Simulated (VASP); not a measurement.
# Pb2ClO2 (I4/mmm) in VASP: further runs, part 2 of 3

VASP 6.6.1. Earlier steps stand in the parts before.

## Step 3: Single point, PBEsol (18.53 Å³/atom)

This run uses another cell than the first one, of 18.53 Å³/atom.

INCAR reads:

```
ALGO = Normal ; EDIFF = 1E-7
ENCUT = 520 ; GGA = PS
ISIF = 2 ; ISMEAR = 0
LASPH = T ; LCHARG = F
LREAL = F ; LWAVE = F
NBANDS = 32 ; NELM = 60
PREC = Accurate ; SIGMA = 0.1
```

KPOINTS reads:

```
k-points
0
Gamma
  12 12 12
```

POSCAR reads:

```
Pb2ClO2
1.0
   -1.9565922049      1.9565922049      6.0492265239
    1.9565922049     -1.9565922049      6.0492265239
    1.9565922049      1.9565922049     -6.0492265239
Pb Cl O
2 1 2
Direct
    0.1497466171      0.1497466171      0.0000000000
    0.8502533829      0.8502533829      0.0000000000
    0.5000000000      0.5000000000      0.0000000000
    0.7500000000      0.2500000000      0.5000000000
    0.2500000000      0.7500000000      0.5000000000
```

Potentials or basis: VASP PAW PBE potentials, release 64 (Pb_d, Cl, O).

Started as:

```console
$ cat potpaw_PBE.64/Pb_d/POTCAR potpaw_PBE.64/Cl/POTCAR potpaw_PBE.64/O/POTCAR > POTCAR
$ mpirun -np 1 vasp_std > vasp.out
```

OUTCAR:

```text
EDIFF = 1E-7
   ENCUT = 520
   GGA = PS
   ISIF = 2
   ISMEAR = 0
   LASPH = T
   LREAL = F
   NELM = 60
   PREC = Accurate

 ion  position               nearest neighbor table
   1  0.150  0.150  0.000-   4 2.30   5 2.30   4 2.30   5 2.30   3 3.31   3 3.31   3 3.31   3 3.31
                             2 3.62   2 3.68   2 3.68   2 3.68   2 3.68
   2  0.850  0.850  0.000-   4 2.30   5 2.30   4 2.30   5 2.30   3 3.31   3 3.31   3 3.31   3 3.31
                             1 3.62   1 3.68   1 3.68   1 3.68   1 3.68
   3  0.500  0.500  0.000-   1 3.31   1 3.31   2 3.31   2 3.31   1 3.31   1 3.31   2 3.31   2 3.31

   4  0.750  0.250  0.500-   2 2.30   1 2.30   2 2.30   1 2.30
   5  0.250  0.750  0.500-   2 2.30   1 2.30   2 2.30   1 2.30

  LATTYP: Found a body centered tetragonal cell.
 ALAT       =     3.9131844098
 C/A-ratio  =     3.0917155393

  Lattice vectors:

 A1 = (  -1.9565922049,   1.9565922049,   6.0492265239)
 A2 = (   1.9565922049,  -1.9565922049,   6.0492265239)
 A3 = (   1.9565922049,   1.9565922049,  -6.0492265239)

Analysis of symmetry for initial positions (statically):
=====================================================================
 Subroutine PRICEL returns:
 Original cell was already a primitive cell.

 Routine SETGRP: Setting up the symmetry group for a
 body centered tetragonal supercell.

 Subroutine GETGRP returns: Found 16 space group operations
 (whereof 16 operations were pure point group operations)
 out of a pool of 16 trial point group operations.

The static configuration has the point symmetry D_4h.

Analysis of symmetry for dynamics (positions and initial velocities):
=====================================================================
 Subroutine PRICEL returns:
 Original cell was already a primitive cell.

 Routine SETGRP: Setting up the symmetry group for a
 body centered tetragonal supercell.

 Subroutine GETGRP returns: Found 16 space group operations
 (whereof 16 operations were pure point group operations)
 out of a pool of 16 trial point group operations.

The dynamic configuration has the point symmetry D_4h.

 Subroutine INISYM returns: Found 16 space group operations
 (whereof 16 operations are pure point group operations),
 and found     1 'primitive' translations

----------------------------------------------------------------------------------------

                                     Primitive cell

  volume of cell :      92.6319

  direct lattice vectors                    reciprocal lattice vectors
    -1.956592205  1.956592205  6.049226524     0.000000000  0.255546352  0.082655195
     1.956592205 -1.956592205  6.049226524     0.255546352  0.000000000  0.082655195
     1.956592205  1.956592205 -6.049226524     0.255546352  0.255546352  0.000000000

  length of vectors
     6.652040864  6.652040864  6.652040864     0.268581122  0.268581122  0.361397117

  position of ions in fractional coordinates (direct lattice)
     0.149746617  0.149746617  0.000000000
     0.850253383  0.850253383  0.000000000
     0.500000000  0.500000000  0.000000000
     0.750000000  0.250000000  0.500000000
     0.250000000  0.750000000  0.500000000

  ion indices of the primitive-cell ions
[... 24 lines left out ...]

  Shift w.r.t. Gamma in fractional coordinates (k-lattice)
     0.000000000  0.000000000  0.000000000

 Subroutine IBZKPT returns following result:
 ===========================================

 Found    163 irreducible k-points:

 Following reciprocal coordinates:
            Coordinates               Weight
  0.000000  0.000000  0.000000      1.000000
  0.083333  0.000000 -0.000000      8.000000
  0.166667  0.000000  0.000000      8.000000
  0.250000  0.000000 -0.000000      8.000000
  0.333333 -0.000000  0.000000      8.000000
  0.416667  0.000000 -0.000000      8.000000
[... 16 lines left out ...]
  0.500000  0.166667 -0.000000     16.000000
 -0.416667  0.166667  0.000000     16.000000
 [... further k-points ...]
   k-points           NKPTS =    163   k-points in BZ     NKDIM =    163   number of bands    NBANDS=     32
   number of dos      NEDOS =    301   number of ions     NIONS =      5
   total plane-waves  NPLWV = 125000
   dimension x,y,z NGX =    50 NGY =   50 NGZ =   50
   dimension x,y,z NGXF=   100 NGYF=  100 NGZF=  100
   ions per type =               2   1   2
   NGX,Y,Z   is equivalent  to a cutoff of  12.50, 12.50, 12.50 a.u.
   NGXF,Y,Z  is equivalent  to a cutoff of  24.99, 24.99, 24.99 a.u.
 SYSTEM =  unknown system
   PREC   = accura    normal or accurate (medium, high low for compatibility)
   ISTART =      0    job   : 0-new  1-cont  2-samecut
   ICHARG =      2    charge: 1-file 2-atom 10-const
   ISPIN  =      1    spin polarized calculation?
   LNONCOLLINEAR =      F non collinear calculations
   LSORBIT =      F    spin-orbit coupling
   LASPH  =      T    aspherical Exc in radial PAW
   ENCUT  =  520.0 eV  38.22 Ry    6.18 a.u.  12.37 12.37 12.37*2*pi/ulx,y,z
   NELM   =     60;   NELMIN=  2; NELMDL= -5     # of ELM steps
   EDIFF  = 0.1E-06   stopping-criterion for ELM
   LREAL  =      F    real-space projection
   EDIFFG = 0.1E-05   stopping-criterion for IOM
   NSW    =      0    number of steps for IOM
   IBRION =     -1    ionic relax: 0-MD 1-quasi-New 2-CG
   NFREE  =      0    steps in history (QN), initial steepest desc. (CG)
   ISIF   =      2    stress and relaxation
   ISYM   =      2    0-nonsym 1-usesym 2-fastsym
   POTIM  = 0.5000    time-step for ionic-motion
   TEBEG  =    0.0;   TEEND  =   0.0 temperature during run
   PSTRESS=    0.0 pullay stress
   NELECT =      47.0000    total number of electrons
   NUPDOWN=      -1.0000    fix difference up-down
   EMIN   =  10.00;   EMAX   =-10.00  energy-range for DOS
   EFERMI =   0.00;   METHOD = LEGACY
   ISMEAR =     0;   SIGMA  =   0.10  broadening in eV -4-tet -1-fermi 0-gaus
   EFERMI_NEDOS =   21; number of points for ismear=-14 and -15
   IALGO  =     38    algorithm
   IMIX   =      4    mixing-type and parameters
     AMIX     =   0.40;   BMIX     =  1.00
     AMIX_MAG =   1.60;   BMIX_MAG =  1.00
  volume/ion in A,a.u.               =      18.53       125.02
  Fermi-wavevector in a.u.,A,eV,Ry     =   1.305732  2.467475 23.197054  1.704935
  Thomas-Fermi vector in A             =   2.436581
   LORBIT       =      0    0 simple, 1 ext, 2 COOP (PROOUT), +10 PAW based schemes
   GGA     = PS    functional components
   LHFCALC =     F    Hartree Fock is set to
   AEXX    =    0.0000 exact exchange contribution
   IVDW    =     0    specifies the selected vdW correction
   LEPSILON=     F    determine dielectric tensor
   LRPA    =     F    only Hartree local field effects (RPA)
 non-spin polarized calculation
 Gauss-broadening in eV      SIGMA  =   0.10
  energy-cutoff  :      520.00
  volume of cell :       92.63
 maximum number of plane-waves:      2518
 NGX is ok and might be reduce to    50
   NGX = 25   NGY = 25   NGZ = 25

 number of electron      47.0000001 magnetization

 Free energy of the ion-electron system (eV)
  ---------------------------------------------------
  ext. energy  EPLUGINS =         0.00000000
  ---------------------------------------------------
  free energy    TOTEN  =       -25.55784821 eV

  energy without entropy =      -25.54689030  energy(sigma->0) =      -25.55236926

 E-fermi :   4.6921     XC(G=0): -10.4796

 val. band max:        4.6918152783   @ k =  -0.2500  -0.3333   0.2500
 cond. band min:       4.6986102597   @ k =  -0.4167   0.1667   0.0833
 fundamental gap:      0.0067949814
 Fermi energy:         4.6920928209

 k-point     1 :       0.0000    0.0000    0.0000
  band No.  band energies     occupation
      1     -13.5202      2.00000
      2     -12.7967      2.00000
      3     -10.7570      2.00000
      4     -10.7570      2.00000
      5     -10.7502      2.00000
      6     -10.6744      2.00000
[... 829 lines left out ...]
     31      13.9205      0.00000
     32      15.3434      0.00000

 [... further k-points ...]
[... 5 lines left out ...]
  --------------------------------------------------------------------------------------
  -------------------------------------------------------------------------------------
  Total        0.8695909      0.8695909      0.8046074      0.0000000      0.0000000      0.0000000
  in kB       15.0405982     15.0405982     13.9166307      0.0000000      0.0000000      0.0000000
  external PRESSURE =      14.6659424 kB  Pullay stress =       0.0000000 kB

 VOLUME and BASIS-vectors are now :
 -----------------------------------------------------------------------------
  energy-cutoff  :      520.00
  volume of cell :       92.63
      direct lattice vectors                 reciprocal lattice vectors
    -1.956592205  1.956592205  6.049226524     0.000000000  0.255546352  0.082655195
     1.956592205 -1.956592205  6.049226524     0.255546352  0.000000000  0.082655195
     1.956592205  1.956592205 -6.049226524     0.255546352  0.255546352  0.000000000

 POSITION                                       TOTAL-FORCE (eV/Angst)
 -----------------------------------------------------------------------------------
      0.00000      0.00000      1.81170         0.000000      0.000000     -0.038357
      0.00000      0.00000     10.28675        -0.000000     -0.000000      0.038357
      0.00000      0.00000      6.04923         0.000000      0.000000      0.000000
     -0.00000      1.95659      3.02461         0.000000      0.000000      0.000000
      1.95659     -0.00000      3.02461         0.000000      0.000000      0.000000
 -----------------------------------------------------------------------------------
    total drift:                               -0.000000      0.000000     -0.000000

  FREE ENERGIE OF THE ION-ELECTRON SYSTEM (eV)
  ---------------------------------------------------
  free  energy   TOTEN  =       -25.5578482145 eV

  energy  without entropy=      -25.5468902977  energy(sigma->0) =      -25.55236926
```

OSZICAR:

```text
N       E                     dE             d eps       ncg     rms          rms(c)
DAV:   1     0.568614593793E+03    0.56861E+03   -0.22566E+04 10432   0.169E+03
DAV:   2     0.468818851591E+02   -0.52173E+03   -0.48905E+03 11016   0.469E+02
DAV:   3    -0.257622240586E+02   -0.72644E+02   -0.70559E+02 14136   0.190E+02
DAV:   4    -0.288117272762E+02   -0.30495E+01   -0.30362E+01 11920   0.412E+01
DAV:   5    -0.289255026513E+02   -0.11378E+00   -0.11375E+00 14336   0.813E+00    0.109E+01
DAV:   6    -0.259251589473E+02    0.30003E+01   -0.14596E+01 15368   0.356E+01    0.565E+00
DAV:   7    -0.255707588777E+02    0.35440E+00   -0.21146E+00 13080   0.116E+01    0.270E+00
DAV:   8    -0.255677132898E+02    0.30456E-02   -0.59603E-01 11816   0.420E+00    0.104E+00
DAV:   9    -0.255571905330E+02    0.10523E-01   -0.50762E-02 16088   0.194E+00    0.500E-01
DAV:  10    -0.255578758702E+02   -0.68534E-03   -0.12110E-02 12856   0.908E-01    0.121E-01
DAV:  11    -0.255577839741E+02    0.91896E-04   -0.70845E-04 14400   0.211E-01    0.483E-02
DAV:  12    -0.255578500978E+02   -0.66124E-04   -0.25263E-04 11280   0.933E-02    0.216E-02
DAV:  13    -0.255578483701E+02    0.17276E-05   -0.11440E-05 16512   0.299E-02    0.112E-02
DAV:  14    -0.255578482294E+02    0.14074E-06   -0.26247E-06 12224   0.877E-03    0.127E-03
DAV:  15    -0.255578482145E+02    0.14868E-07   -0.60027E-08  8400   0.209E-03
   1 F= -.25557848E+02 E0= -.25552369E+02  d E =-.109579E-01
```

Wall time 11 min (1 thread of AMD EPYC 9R45 (Zen 5), shared host); peak memory 0.61 GiB.

Results:

```
Free energy            : -25.5578 eV
Pressure               : 1.5 GPa
Largest force          : 0.038 eV/Å
Band gap on the k mesh : zero (an odd number of electrons rules out a gap without spin polarisation)
```

Forces on the atoms (eV/Å):
```
Pb   0.000  0.000 -0.038
Pb   0.000  0.000  0.038
Cl   0.000  0.000  0.000
O    0.000  0.000  0.000
O    0.000  0.000  0.000
```

Caveat: the PAW data sets were made with another functional, which shifts forces and pressure a little; spin-orbit coupling is left out, which moves the levels of the heavy elements; an odd number of electrons without spin polarisation forces a metal; a magnetic or distorted state may lie lower.

[end of part 2 of 3]
